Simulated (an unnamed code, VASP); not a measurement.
## NdN: VASP beside the unnamed code

One calculation is typed for both programs; each brings its own data sets and cutoff. How far apart do they land? The cell is taken from a series of VASP runs on this material, whose earlier steps may have relaxed, scaled or displaced it; both programs get it as it stands.

Method: plane waves, with VASP 6.6.1 beside it; relaxation of cell and atoms at LDA, in the unnamed code.

In doubt: a part-filled 4f shell, where there is one, can sit in one of many states, so energies may not be the lowest and differences between runs may mislead; derivatives with an open 4f shell can jump between states, which bears on forces and vibrations.

## (1) Starting point

Symmetry: Fm-3m, No. 225, cubic system. Conventional cell: a = 4.935 Å, b = 4.935 Å, c = 4.935 Å, α = 90.00°, β = 90.00°, γ = 90.00°. Nearest to Nd lie 6 N at 2.47 Å. N has 6 Nd at 2.47 Å nearest. Farther neighbours and most contacts between anions are not listed.

## (2) VASP: relaxation of cell and atoms, LDA

The relaxed volume is the usual yardstick between codes: its relative difference is about their pressure difference at one cell divided by the bulk modulus.

Lines of VASP's logs that name or quote its potential files are left out.

INCAR reads:

```
SYSTEM = NdN
PREC = Accurate
ENCUT = 520
EDIFF = 1E-06
NELM = 100
ISMEAR = 0
SIGMA = 0.03
LREAL = .FALSE.
ALGO = Normal
GGA = CA
NBANDS = 16
ISPIN = 2
MAGMOM = 3 0
LMAXMIX = 6
LORBIT = 11
LWAVE = .FALSE.
LCHARG = .FALSE.
KPAR = 4
IBRION = 2
NSW = 50
ISIF = 3
EDIFFG = -0.01
```

POSCAR reads:

```
NdN
1.0
    0.0000000000      2.4676914973      2.4676914973
    2.4676914973      0.0000000000      2.4676914973
    2.4676914973      2.4676914973      0.0000000000
Nd N
1 1
Direct
    0.5000000000      0.5000000000      0.5000000000
    0.0000000000      0.0000000000      0.0000000000
```

KPOINTS reads:

```
Automatic mesh
0
Gamma
8 8 8
0 0 0
```

PAW data sets: Nd and N (PBE family, release 64).

Run with:

```
> mpirun -np 4 vasp_std
```

Numbers of over 12 decimals in the logs are rounded to 6 here.

The log of the run:

```text
[banner, memory and clock lines left out]
running    4 mpi-ranks, on    1 nodes
 distrk:  each k-point on    1 cores,    4 groups
 distr:  one band on    1 cores,    1 groups

 POSCAR found type information on POSCAR NdN
 POSCAR found :  2 types and       2 ions
|                                                                             |
|               ----> ADVICE to this user running VASP <----                  |
|                                                                             |
|     You enforced a specific xc type in the INCAR file but a different       |
|     [... a line on the potential file left out ...]
|     I HOPE YOU KNOW WHAT YOU ARE DOING!                                     |
|                                                                             |

 LDA part: xc-table for (Slater(with rela. corr.)+CA(PZ))
 , standard interpolation
 POSCAR, INCAR and KPOINTS ok, starting setup
 FFT: planning ... GRIDC
 FFT: planning ... GRID_SOFT
 FFT: planning ... GRID
 WAVECAR not read
 entering main loop
       N       E                     dE             d eps       ncg     rms          rms(c)
DAV:   1     0.112422554555E+03    0.11242E+03   -0.77936E+03  2184   0.325E+03
DAV:   2    -0.118593357074E+02   -0.12428E+03   -0.11385E+03  2888   0.367E+02
DAV:   3    -0.247807290474E+02   -0.12921E+02   -0.12719E+02  3184   0.155E+02
DAV:   4    -0.255297187711E+02   -0.74899E+00   -0.74667E+00  3024   0.194E+01
DAV:   5    -0.256308667587E+02   -0.10115E+00   -0.10104E+00  2672   0.579E+00    0.445E+01
DAV:   6    -0.583027453927E+02   -0.32672E+02   -0.26839E+02  3168   0.238E+02    0.934E+01
DAV:   7    -0.191548946644E+02    0.39148E+02   -0.16668E+02  3040   0.183E+02    0.457E+01
DAV:   8    -0.193527298355E+02   -0.19784E+00   -0.26955E+00  2816   0.157E+01    0.348E+01
DAV:   9    -0.190735424099E+02    0.27919E+00   -0.28431E+00  3560   0.234E+01    0.330E+01
DAV:  10    -0.190646488265E+02    0.88936E-02   -0.13187E-01  2992   0.547E+00    0.310E+01
DAV:  11    -0.190609469422E+02    0.37019E-02   -0.40823E-02  3408   0.393E+00    0.235E+01
DAV:  12    -0.190544618477E+02    0.64851E-02   -0.10623E-02  2984   0.146E+00    0.174E+01
DAV:  13    -0.190107493383E+02    0.43713E-01   -0.51886E-02  3552   0.407E+00    0.111E+01
DAV:  14    -0.189996923929E+02    0.11057E-01   -0.10192E-02  3416   0.236E+00    0.810E+00
DAV:  15    -0.189956556439E+02    0.40367E-02   -0.25898E-03  3624   0.815E-01    0.584E+00
DAV:  16    -0.189904948593E+02    0.51608E-02   -0.97584E-03  3584   0.169E+00    0.225E+00
DAV:  17    -0.189902103373E+02    0.28452E-03   -0.93163E-04  3408   0.417E-01    0.149E+00
DAV:  18    -0.189900131895E+02    0.19715E-03   -0.12083E-04  3552   0.213E-01    0.118E+00
DAV:  19    -0.189897815852E+02    0.23160E-03   -0.39357E-04  3552   0.318E-01    0.405E-01
DAV:  20    -0.189897240056E+02    0.57580E-04   -0.27573E-04  3584   0.307E-01    0.739E-02
DAV:  21    -0.189897237481E+02    0.25744E-06   -0.60419E-06  2664   0.250E-02
   1 F= -.18989724E+02 E0= -.18987200E+02  d E =-.189897E+02  mag=     2.9648
[...]
2 F= -.18989772E+02 E0= -.18987259E+02  d E =-.480177E-04  mag=     2.9648
[...]
3 F= -.18989781E+02 E0= -.18987262E+02  d E =-.567951E-04  mag=     2.9648
[...]
4 F= -.18989777E+02 E0= -.18987264E+02  d E =-.533334E-04  mag=     2.9648
 curvature:  -0.01 expect dE=-0.288E-05 dE for cont linesearch -0.288E-05
 ZBRENT: bisectioning
 opt :   0.8357  next Energy=   -18.989789 (dE=-0.652E-04)
 bond charge predicted
       N       E                     dE             d eps       ncg     rms          rms(c)
DAV:   1    -0.189897955871E+02   -0.17786E-04   -0.24076E-04  2208   0.368E-01    0.929E-02
DAV:   2    -0.189897988501E+02   -0.32630E-05   -0.28303E-04  3056   0.454E-01    0.975E-02
DAV:   3    -0.189897785812E+02    0.20269E-04   -0.90597E-05  3312   0.248E-01    0.223E-02
DAV:   4    -0.189897786615E+02   -0.80341E-07   -0.21491E-06  1608   0.178E-02
   5 F= -.18989779E+02 E0= -.18987262E+02  d E =-.549134E-04  mag=     2.9648
 curvature:  -0.06 expect dE=-0.706E-07 dE for cont linesearch -0.706E-07
 trial: gam= 0.00000 g(F)=  0.143E-59 g(S)=  0.120E-05 ort =-0.109E-04 (trialstep = 0.967E+00)
 search vector abs. value=  0.120E-05
 reached required accuracy - stopping structural energy minimisation
```

Parts of OUTCAR (step 2):

```text
ion  position               nearest neighbor table
   1  0.500  0.500  0.500-   2 2.47   2 2.47   2 2.47   2 2.47   2 2.47   2 2.47
   2  0.000  0.000  0.000-   1 2.47   1 2.47   1 2.47   1 2.47   1 2.47   1 2.47

  LATTYP: Found a face centered cubic cell.
 ALAT       =     4.9353829946

 Subroutine GETGRP returns: Found 48 space group operations
 (whereof 48 operations were pure point group operations)

The static configuration has the point symmetry O_h .

 Found     29 irreducible k-points:

   k-points           NKPTS =     29   k-points in BZ     NKDIM =     29   number of bands    NBANDS=     16

   dimension x,y,z NGX =    28 NGY =   28 NGZ =   28
   dimension x,y,z NGXF=    56 NGYF=   56 NGZF=   56

   ENCUT  =  520.0 eV  38.22 Ry    6.18 a.u.   6.49  6.49  6.49*2*pi/ulx,y,z

   NELECT =      19.0000    total number of electrons

 k-points in reciprocal lattice and weights: Automatic mesh
   0.00000000  0.00000000  0.00000000       0.002
   0.12500000  0.00000000  0.00000000       0.016
   0.25000000  0.00000000  0.00000000       0.016
   0.37500000  0.00000000  0.00000000       0.016
   0.50000000  0.00000000  0.00000000       0.008
   0.12500000  0.12500000  0.00000000       0.012
   0.25000000  0.12500000  0.00000000       0.047
   0.37500000  0.12500000  0.00000000       0.047
   0.50000000  0.12500000  0.00000000       0.047
[...]
-0.37500000  0.50000000  0.12500000       0.023
  -0.25000000  0.50000000  0.25000000       0.012

 average (electrostatic) potential at core
       1 -54.8465       2 -61.1115

 E-fermi :   6.1198

 spin component 1
 k-point     1 :       0.0000    0.0000    0.0000
  band No.  band energies     occupation
    ...
      5      -6.6763      1.00000
      6       4.3196      1.00000
      7       4.3196      1.00000
      8       4.3196      1.00000
      9       5.8003      1.00000
     10       6.2720      0.00000
     11       6.2720      0.00000
     12       6.2720      0.00000
     13       7.7562      0.00000
     14       7.7562      0.00000
    ...

 k-point     2 :       0.1250    0.0000    0.0000
  band No.  band energies     occupation
    ...
      5      -6.1886      1.00000
      6       3.9287      1.00000
      7       4.1339      1.00000
      8       4.1339      1.00000
      9       5.7816      1.00000
     10       6.1835      0.00134
     11       6.1835      0.00134
     12       6.2739      0.00000
     13       7.0625      0.00000
     14       7.1946      0.00000
    ...

 k-point     3 :       0.2500    0.0000    0.0000
  band No.  band energies     occupation
    ...
      7       3.6633      1.00000
      8       3.6633      1.00000
      9       5.8075      1.00000
     10       6.0406      0.99991
     11       6.0406      0.99991
     12       6.2786      0.00000
     13       6.5595      0.00000
     14       6.5994      0.00000
     15       6.5994      0.00000
     16       9.7112      0.00000

 k-point     4 :       0.3750    0.0000    0.0000
  band No.  band energies     occupation
    ...
      7       3.1996      1.00000
      8       3.1996      1.00000
      9       5.9273      1.00000
     10       5.9427      1.00000
     11       5.9427      1.00000
     12       6.2833      0.00000
     13       6.3301      0.00000
     14       6.3301      0.00000
     15       6.3979      0.00000
     16      10.6328      0.00000

 k-point     5 :       0.5000    0.0000    0.0000
  band No.  band energies     occupation
    ...
      7       3.0153      1.00000
      8       3.0153      1.00000
      9       5.9089      1.00000
     10       5.9089      1.00000
     11       5.9933      1.00000
     12       6.2608      0.00000
     13       6.2608      0.00000
     14       6.2853      0.00000
     15       6.3673      0.00000
     16      11.2448      0.00000

 k-point     6 :       0.1250    0.1250    0.0000
  band No.  band energies     occupation
    ...
      5      -6.1049      1.00000
      6       3.4981      1.00000
      7       4.3326      1.00000
      8       4.3326      1.00000
      9       5.7618      1.00000
     10       6.1866      0.00083
     11       6.1866      0.00083
     12       6.2132      0.00001
     13       6.8709      0.00000
     14       7.3792      0.00000
    ...

  Total        0.0040645      0.0040645      0.0040645      0.0000000     -0.0000000      0.0000000
  in kB        0.2171624      0.2171624      0.2171624      0.0000000     -0.0000000      0.0000000
  external PRESSURE =       0.2171624 kB  Pullay stress =       0.0000000 kB

  energy-cutoff  :      520.00
  volume of cell :       29.99
      direct lattice vectors                 reciprocal lattice vectors
    -0.000000000  2.465853314  2.465853314    -0.202769563  0.202769563  0.202769563
     2.465853314  0.000000000  2.465853314     0.202769563 -0.202769563  0.202769563
     2.465853314  2.465853314  0.000000000     0.202769563  0.202769563 -0.202769563

 POSITION                                       TOTAL-FORCE (eV/Angst)
 -----------------------------------------------------------------------------------
      2.46585      2.46585      2.46585        -0.000000     -0.000000     -0.000000
      0.00000      0.00000      0.00000         0.000000      0.000000      0.000000
 -----------------------------------------------------------------------------------
    total drift:                                0.000000      0.000000      0.000000

  FREE ENERGIE OF THE ION-ELECTRON SYSTEM (eV)
  ---------------------------------------------------
  free  energy   TOTEN  =       -18.9897786615 eV

  energy  without entropy=      -18.9847452022  energy(sigma->0) =      -18.98726193

 reached required accuracy - stopping structural energy minimisation

 total charge
# of ion       s       p       d       f       tot
--------------------------------------------------
    1        1.979   5.392   0.655   3.044  11.070
    2        1.254   2.374   0.000   0.000   3.628
--------------------------------------------------
tot          3.233   7.766   0.655   3.044  14.698

 magnetization (x)
# of ion       s       p       d       f       tot
--------------------------------------------------
    1       -0.005  -0.097   0.098   2.776   2.773
    2       -0.009  -0.153   0.000   0.000  -0.163
--------------------------------------------------
tot         -0.014  -0.251   0.098   2.776   2.610

[... 6 further parts left out ...]
```

CONTCAR:

```
NdN
   1.00000000000000
    -0.0000000000000000    2.4658533137592977    2.4658533137592977
     2.4658533137592977    0.0000000000000000    2.4658533137592977
     2.4658533137592977    2.4658533137592977    0.0000000000000000
  Nd              N
     1     1
Direct
     0.5000000000000000    0.5000000000000000    0.5000000000000000
     0.0000000000000000    0.0000000000000000    0.0000000000000000
```

Without U or exact exchange, f electrons of an open shell come out too delocalised. The PAW data sets were made with PBE, a small mismatch for LDA.

[end of part 1 of 2]

[Lines on the potential files, build, host, timing and source positions are cut from VASP's logs without a mark.]

[Logs are printed without paths, hosts, clocks, repeated set-up lines and the standing remarks that a program may print on its own settings, such as how far it seeks lower states.]

[Hosts, paths, dates, database ids (printed as entryN), source tags and the programs' standing remarks are cut or masked in the printed files.]
